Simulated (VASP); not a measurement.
# ZrHg (P4/mmm) in VASP: a series of runs

Runs on ZrHg. Level: PBEsol. Tasks: single point.

Everything below comes from runs of VASP 6.6.1. Logs are shortened: lines on timing, memory, paths and dates and some standing lists are left out, and cuts for length are marked.

## (1) The undisturbed crystal

It takes space group P4/mmm (No. 123, tetragonal). The conventional cell has a = 3.103 Å, b = 3.103 Å, c = 4.253 Å, α = 90.00°, β = 90.00°, γ = 90.00°. Zr (site symmetry 4/mmm) is surrounded by 8 Hg at 3.06 Å and 4 Zr at 3.10 Å. Hg (site symmetry 4/mmm) is surrounded by 8 Zr at 3.06 Å and 4 Hg at 3.10 Å.

## (2) Single point, PBEsol (biaxial strain in the a-b plane, c and atoms relaxed: -4.5 %)

Contents of INCAR:

```
SYSTEM = ZrHg
PREC     = Accurate       ! precision mode
ENCUT    = 520            ! plane-wave cutoff, eV
EDIFF    = 1E-6           ! SCF threshold, eV
ISMEAR   = 0              ! smearing method
SIGMA    = 0.1            ! smearing width, eV
LREAL    = .False.        ! projectors in reciprocal space
LASPH    = .True.         ! aspherical terms in the spheres
NELM     = 60             ! most SCF steps
ALGO     = Fast           ! electronic algorithm
ISIF     = 2              ! what is computed and relaxed
LWAVE    = .False.        ! write WAVECAR
LCHARG   = .False.        ! write CHGCAR
GGA      = PS             ! functional
NBANDS   = 19             ! bands
```

Contents of KPOINTS:

```
regular mesh
0
Gamma
  14 14 10
  0 0 0
```

Contents of POSCAR:

```
ZrHg
1.0
    2.9631233734      0.0000000000      0.0000000000
    0.0000000000      2.9631233734      0.0000000000
    0.0000000000      0.0000000000      4.4613320793
Zr Hg
1 1
Direct
    0.5000000000      0.5000000000      0.5000000000
    0.0000000000      0.0000000000      0.0000000000
```

Potentials or basis: VASP PAW PBE potentials, release 64 (Zr_sv, Hg).

On the command line:

```console
cat potpaw_PBE.64/Zr_sv/POTCAR potpaw_PBE.64/Hg/POTCAR > POTCAR
mpirun -np 1 vasp_std > vasp.out
```

OUTCAR:

```text
SYSTEM = ZrHg
   PREC = Accurate
   ENCUT = 520
   EDIFF = 1E-6
   ISMEAR = 0
   LREAL = .False.
   LASPH = .True.
   NELM = 60
   ISIF = 2
   GGA = PS

 ion  position               nearest neighbor table
   1  0.500  0.500  0.500-   2 3.06   2 3.06   2 3.06   2 3.06   2 3.06   2 3.06   2 3.06   2 3.06

   2  0.000  0.000  0.000-   1 3.06   1 3.06   1 3.06   1 3.06   1 3.06   1 3.06   1 3.06   1 3.06

  LATTYP: Found a simple tetragonal cell.
 ALAT       =     2.9631233734
 C/A-ratio  =     1.5056180648

  Lattice vectors:

 A1 = (   2.9631233734,   0.0000000000,   0.0000000000)
 A2 = (   0.0000000000,   2.9631233734,   0.0000000000)
 A3 = (   0.0000000000,   0.0000000000,   4.4613320793)

Analysis of symmetry for initial positions (statically):
=====================================================================
 Subroutine PRICEL returns:
 Original cell was already a primitive cell.

 Routine SETGRP: Setting up the symmetry group for a
 simple tetragonal supercell.

 Subroutine GETGRP returns: Found 16 space group operations
 (whereof 16 operations were pure point group operations)
 out of a pool of 16 trial point group operations.

The static configuration has the point symmetry D_4h.

Analysis of symmetry for dynamics (positions and initial velocities):
=====================================================================
 Subroutine PRICEL returns:
 Original cell was already a primitive cell.

 Routine SETGRP: Setting up the symmetry group for a
 simple tetragonal supercell.

 Subroutine GETGRP returns: Found 16 space group operations
 (whereof 16 operations were pure point group operations)
 out of a pool of 16 trial point group operations.

The dynamic configuration has the point symmetry D_4h.

 Subroutine INISYM returns: Found 16 space group operations
 (whereof 16 operations are pure point group operations),
 and found     1 'primitive' translations

----------------------------------------------------------------------------------------

                                     Primitive cell

  volume of cell :      39.1709

  direct lattice vectors                    reciprocal lattice vectors
     2.963123373  0.000000000  0.000000000     0.337481729  0.000000000  0.000000000
     0.000000000  2.963123373  0.000000000     0.000000000  0.337481729  0.000000000
     0.000000000  0.000000000  4.461332079     0.000000000  0.000000000  0.224148300

  length of vectors
     2.963123373  2.963123373  4.461332079     0.337481729  0.337481729  0.224148300

  position of ions in fractional coordinates (direct lattice)
     0.500000000  0.500000000  0.500000000
     0.000000000  0.000000000  0.000000000

  ion indices of the primitive-cell ions
   primitive index   ion index
                 1           1
                 2           2

----------------------------------------------------------------------------------------

 KPOINTS: regular mesh

Automatic generation of k-mesh.
 Grid dimensions read from file:
 generate k-points for:   14   14   10

 Generating k-lattice:

  Cartesian coordinates                     Fractional coordinates (reciprocal lattice)
     0.024105838  0.000000000  0.000000000     0.071428571  0.000000000  0.000000000
     0.000000000  0.024105838  0.000000000     0.000000000  0.071428571  0.000000000
     0.000000000  0.000000000  0.022414830     0.000000000  0.000000000  0.100000000

  Length of vectors
     0.024105838  0.024105838  0.022414830

  Shift w.r.t. Gamma in fractional coordinates (k-lattice)
     0.000000000  0.000000000  0.000000000

 Subroutine IBZKPT returns following result:
 ===========================================

 Found    216 irreducible k-points:

 Following reciprocal coordinates:
            Coordinates               Weight
  0.000000  0.000000  0.000000      1.000000
  0.071429  0.000000  0.000000      4.000000
  0.142857  0.000000  0.000000      4.000000
  0.214286  0.000000  0.000000      4.000000
  0.285714  0.000000  0.000000      4.000000
  0.357143  0.000000  0.000000      4.000000
[... 16 lines left out ...]
  0.285714  0.214286  0.000000      8.000000
  0.357143  0.214286  0.000000      8.000000
 [... further k-points ...]
   k-points           NKPTS =    216   k-points in BZ     NKDIM =    216   number of bands    NBANDS=     19
   number of dos      NEDOS =    301   number of ions     NIONS =      2
   total plane-waves  NPLWV =  20736
   dimension x,y,z NGX =    24 NGY =   24 NGZ =   36
   dimension x,y,z NGXF=    48 NGYF=   48 NGZF=   72
   ions per type =               1   1
   NGX,Y,Z   is equivalent  to a cutoff of  13.47, 13.47, 13.41 a.u.
   NGXF,Y,Z  is equivalent  to a cutoff of  26.93, 26.93, 26.83 a.u.
 SYSTEM =  ZrHg
   PREC   = accura    normal or accurate (medium, high low for compatibility)
   ISTART =      0    job   : 0-new  1-cont  2-samecut
   ICHARG =      2    charge: 1-file 2-atom 10-const
   ISPIN  =      1    spin polarized calculation?
   LNONCOLLINEAR =      F non collinear calculations
   LSORBIT =      F    spin-orbit coupling
   LASPH  =      T    aspherical Exc in radial PAW
   ENCUT  =  520.0 eV  38.22 Ry    6.18 a.u.   5.51  5.51  8.30*2*pi/ulx,y,z
   NELM   =     60;   NELMIN=  2; NELMDL= -5     # of ELM steps
   EDIFF  = 0.1E-05   stopping-criterion for ELM
   LREAL  =      F    real-space projection
   EDIFFG = 0.1E-04   stopping-criterion for IOM
   NSW    =      0    number of steps for IOM
   IBRION =     -1    ionic relax: 0-MD 1-quasi-New 2-CG
   NFREE  =      0    steps in history (QN), initial steepest desc. (CG)
   ISIF   =      2    stress and relaxation
   ISYM   =      2    0-nonsym 1-usesym 2-fastsym
   POTIM  = 0.5000    time-step for ionic-motion
   TEBEG  =    0.0;   TEEND  =   0.0 temperature during run
   PSTRESS=    0.0 pullay stress
   NELECT =      24.0000    total number of electrons
   NUPDOWN=      -1.0000    fix difference up-down
   EMIN   =  10.00;   EMAX   =-10.00  energy-range for DOS
   EFERMI =   0.00;   METHOD = LEGACY
   ISMEAR =     0;   SIGMA  =   0.10  broadening in eV -4-tet -1-fermi 0-gaus
   EFERMI_NEDOS =   21; number of points for ismear=-14 and -15
   IALGO  =     68    algorithm
   IMIX   =      4    mixing-type and parameters
     AMIX     =   0.40;   BMIX     =  1.00
     AMIX_MAG =   1.60;   BMIX_MAG =  1.00
  volume/ion in A,a.u.               =      19.59       132.17
  Fermi-wavevector in a.u.,A,eV,Ry     =   1.390456  2.627581 26.305066  1.933368
  Thomas-Fermi vector in A             =   2.514389
   LORBIT       =      0    0 simple, 1 ext, 2 COOP (PROOUT), +10 PAW based schemes
   GGA     = PS    functional components
   LHFCALC =     F    Hartree Fock is set to
   AEXX    =    0.0000 exact exchange contribution
   IVDW    =     0    specifies the selected vdW correction
   LEPSILON=     F    determine dielectric tensor
   LRPA    =     F    only Hartree local field effects (RPA)
 non-spin polarized calculation
 RMM-DIIS sequential band-by-band and
 Gauss-broadening in eV      SIGMA  =   0.10
  energy-cutoff  :      520.00
  volume of cell :       39.17
 maximum number of plane-waves:      1072
 NGX is ok and might be reduce to    24
   NGX = 11   NGY = 11   NGZ = 17

 number of electron      23.9999997 magnetization

 Free energy of the ion-electron system (eV)
  ---------------------------------------------------
  ext. energy  EPLUGINS =         0.00000000
  ---------------------------------------------------
  free energy    TOTEN  =       -10.16987471 eV

  energy without entropy =      -10.16151152  energy(sigma->0) =      -10.16569312

 E-fermi :   7.6734     XC(G=0): -12.0854

 val. band max:        7.6673495602   @ k =   0.2143   0.0000   0.0000
 cond. band min:       7.6750527922   @ k =   0.4286   0.1429   0.1000
 fundamental gap:      0.0077032320
 Fermi energy:         7.6733922768

 k-point     1 :       0.0000    0.0000    0.0000
  band No.  band energies     occupation
      1     -41.0406      2.00000
      2     -19.2639      2.00000
      3     -18.5430      2.00000
      4     -18.5430      2.00000
      5      -1.8199      2.00000
      6      -1.0934      2.00000
[... 11 lines left out ...]
     18      16.9919      0.00000
     19      16.9919      0.00000

 k-point     2 :       0.0714    0.0000    0.0000
  band No.  band energies     occupation
      1     -41.0348      2.00000
      2     -19.2579      2.00000
      3     -18.5989      2.00000
      4     -18.5383      2.00000
      5      -1.7097      2.00000
      6      -1.0403      2.00000
[... 11 lines left out ...]
     18      16.8822      0.00000
     19      17.2829      0.00000

 k-point     3 :       0.1429    0.0000    0.0000
  band No.  band energies     occupation
      1     -41.0186      2.00000
      2     -19.2412      2.00000
      3     -18.7531      2.00000
      4     -18.5252      2.00000
      5      -1.4339      2.00000
      6      -0.8404      2.00000
[... 11 lines left out ...]
     18      16.6948      0.00000
     19      18.0217      0.00000

 k-point     4 :       0.2143    0.0000    0.0000
  band No.  band energies     occupation
      1     -40.9951      2.00000
      2     -19.2168      2.00000
      3     -18.9699      2.00000
      4     -18.5062      2.00000
      5      -1.1751      2.00000
      6      -0.3555      2.00000
[... 11 lines left out ...]
     18      16.4685      0.00000
     19      19.0326      0.00000

 k-point     5 :       0.2857    0.0000    0.0000
  band No.  band energies     occupation
      1     -40.9688      2.00000
      2     -19.2028      2.00000
      3     -19.1896      2.00000
      4     -18.4849      2.00000
      5      -1.0093      2.00000
      6      -0.0116      2.00000
[... 11 lines left out ...]
     18      16.1707      0.00000
     19      20.1434      0.00000
[... 334 lines left out ...]
      2     -19.5618      2.00000
      3     -19.1169      2.00000
      4     -18.6426      2.00000
      5      -0.3852      2.00000
      6      -0.3760      2.00000
[... 11 lines left out ...]
     18      17.6179      0.00000
     19      18.0889      0.00000

 k-point    22 :       0.2143    0.2143    0.0000
  band No.  band energies     occupation
      1     -40.9503      2.00000
      2     -19.1682      2.00000
      3     -18.9402      2.00000
      4     -18.9029      2.00000
      5      -0.2835      2.00000
      6      -0.2189      2.00000
[... 11 lines left out ...]
     18      14.6222      0.00000
     19      18.0367      0.00000

 k-point    23 :       0.2857    0.2143    0.0000
  band No.  band energies     occupation
      1     -40.9244      2.00000
      2     -19.1500      2.00000
      3     -19.1401      2.00000
      4     -18.8924      2.00000
      5      -0.2344      2.00000
      6      -0.0700      2.00000
[... 11 lines left out ...]
     18      15.2721      0.00000
     19      18.1505      0.00000

 k-point    24 :       0.3571    0.2143    0.0000
  band No.  band energies     occupation
      1     -40.9010      2.00000
      2     -19.3478      2.00000
      3     -19.1145      2.00000
      4     -18.8680      2.00000
      5      -0.2547      2.00000
      6      -0.2514      2.00000
[... 11 lines left out ...]
     18      15.9441      0.00000
     19      18.3040      0.00000

 [... further k-points ...]
[... 5 lines left out ...]
  --------------------------------------------------------------------------------------
  -------------------------------------------------------------------------------------
  Total        2.0114021      2.0114021      0.1108509      0.0000000     -0.0000000     -0.0000000
  in kB       82.2707513     82.2707513      4.5340427      0.0000000     -0.0000000     -0.0000000
  external PRESSURE =      56.3585151 kB  Pullay stress =       0.0000000 kB

 VOLUME and BASIS-vectors are now :
 -----------------------------------------------------------------------------
  energy-cutoff  :      520.00
  volume of cell :       39.17
      direct lattice vectors                 reciprocal lattice vectors
     2.963123373  0.000000000  0.000000000     0.337481729  0.000000000  0.000000000
     0.000000000  2.963123373  0.000000000     0.000000000  0.337481729  0.000000000
     0.000000000  0.000000000  4.461332079     0.000000000  0.000000000  0.224148300

 POSITION                                       TOTAL-FORCE (eV/Angst)
 -----------------------------------------------------------------------------------
      1.48156      1.48156      2.23067         0.000000      0.000000      0.000000
      0.00000      0.00000      0.00000         0.000000      0.000000      0.000000
 -----------------------------------------------------------------------------------
    total drift:                                0.000000      0.000000     -0.000000

  FREE ENERGIE OF THE ION-ELECTRON SYSTEM (eV)
  ---------------------------------------------------
  free  energy   TOTEN  =       -10.1698747095 eV

  energy  without entropy=      -10.1615115213  energy(sigma->0) =      -10.16569312
```

It took 1.9 min on 1 thread of Intel Xeon Platinum 8259CL at 2.50GHz (Skylake/Cascade Lake), shared host; peak memory 0.28 GiB.

Results:

```
Free energy            : -10.1699 eV
Pressure               : 5.6 GPa
Band gap on the k mesh : none (metal or under the smearing width)
```

Stress tensor (GPa, compression positive):
```
8.23 0.00 0.00
0.00 8.23 0.00
0.00 0.00 0.45
```

Caveat: the PAW data sets were made with another functional, which shifts forces and pressure a little. Spin-orbit coupling is left out, which matters for the levels of Hg.

## (3) Single point, PBEsol (biaxial strain in the a-b plane, c and atoms relaxed: -3.0 %)

Contents of INCAR:

```
ALGO = Fast ; EDIFF = 1E-7
ENCUT = 520 ; GGA = PS
ISIF = 2 ; ISMEAR = 0
LASPH = T ; LCHARG = F
LREAL = F ; LWAVE = F
NBANDS = 19 ; NELM = 100
PREC = Accurate ; SIGMA = 0.1
```

Contents of KPOINTS:

```
k-points
0
Gamma
  14 14 10
```

Contents of POSCAR:

```
ZrHg
1.0
    3.0096645782      0.0000000000      0.0000000000
    0.0000000000      3.0096645782      0.0000000000
    0.0000000000      0.0000000000      4.3926532226
Zr Hg
1 1
Direct
    0.5000000000      0.5000000000      0.5000000000
    0.0000000000      0.0000000000      0.0000000000
```

Potentials or basis: VASP PAW PBE potentials, release 64 (Zr_sv, Hg).

On the command line:

```console
cat potpaw_PBE.64/Zr_sv/POTCAR potpaw_PBE.64/Hg/POTCAR > POTCAR
mpirun -np 1 vasp_std > vasp.out
```

It took 2.7 min on 1 thread of Intel Xeon Platinum 8259CL at 2.50GHz (Skylake/Cascade Lake), shared host; peak memory 0.28 GiB.

It converged, with:

```
Free energy            : -10.2197 eV
Pressure               : 3.6 GPa
Band gap on the k mesh : none (metal or under the smearing width)
```

Stress tensor (GPa, compression positive):
```
5.13 0.00 0.00
0.00 5.13 0.00
0.00 0.00 0.44
```

Levels at points of the mesh, in eV from the Fermi level:
```tsv
k point	band 8	band 9	band 10	band 11	band 12	band 13	band 14	band 15	band 16	band 17
(0.00, 0.00, 0.00)	-7.11	-7.11	-6.57	-1.13	-1.01	0.72	3.63	3.63	4.97	8.05
(0.50, 0.00, 0.00)	-7.22	-6.93	-3.76	-3.28	-1.95	-0.73	2.07	3.53	6.78	6.82
(0.50, 0.50, 0.00)	-7.63	-5.88	-2.67	0.82	0.82	1.46	1.46	2.31	4.37	6.26
(0.00, 0.00, 0.50)	-7.01	-6.67	-6.56	-4.70	-1.40	0.51	2.44	2.44	4.90	11.88
(0.50, 0.00, 0.50)	-7.27	-7.02	-4.01	-1.58	-0.67	0.05	2.63	3.00	3.80	4.86
(0.50, 0.50, 0.50)	-6.95	-5.88	-3.05	-2.09	-2.09	0.68	2.63	6.73	6.98	6.98
```

Caveat: the PAW data sets were made with another functional, which shifts forces and pressure a little. Spin-orbit coupling is left out, which matters for the levels of Hg.
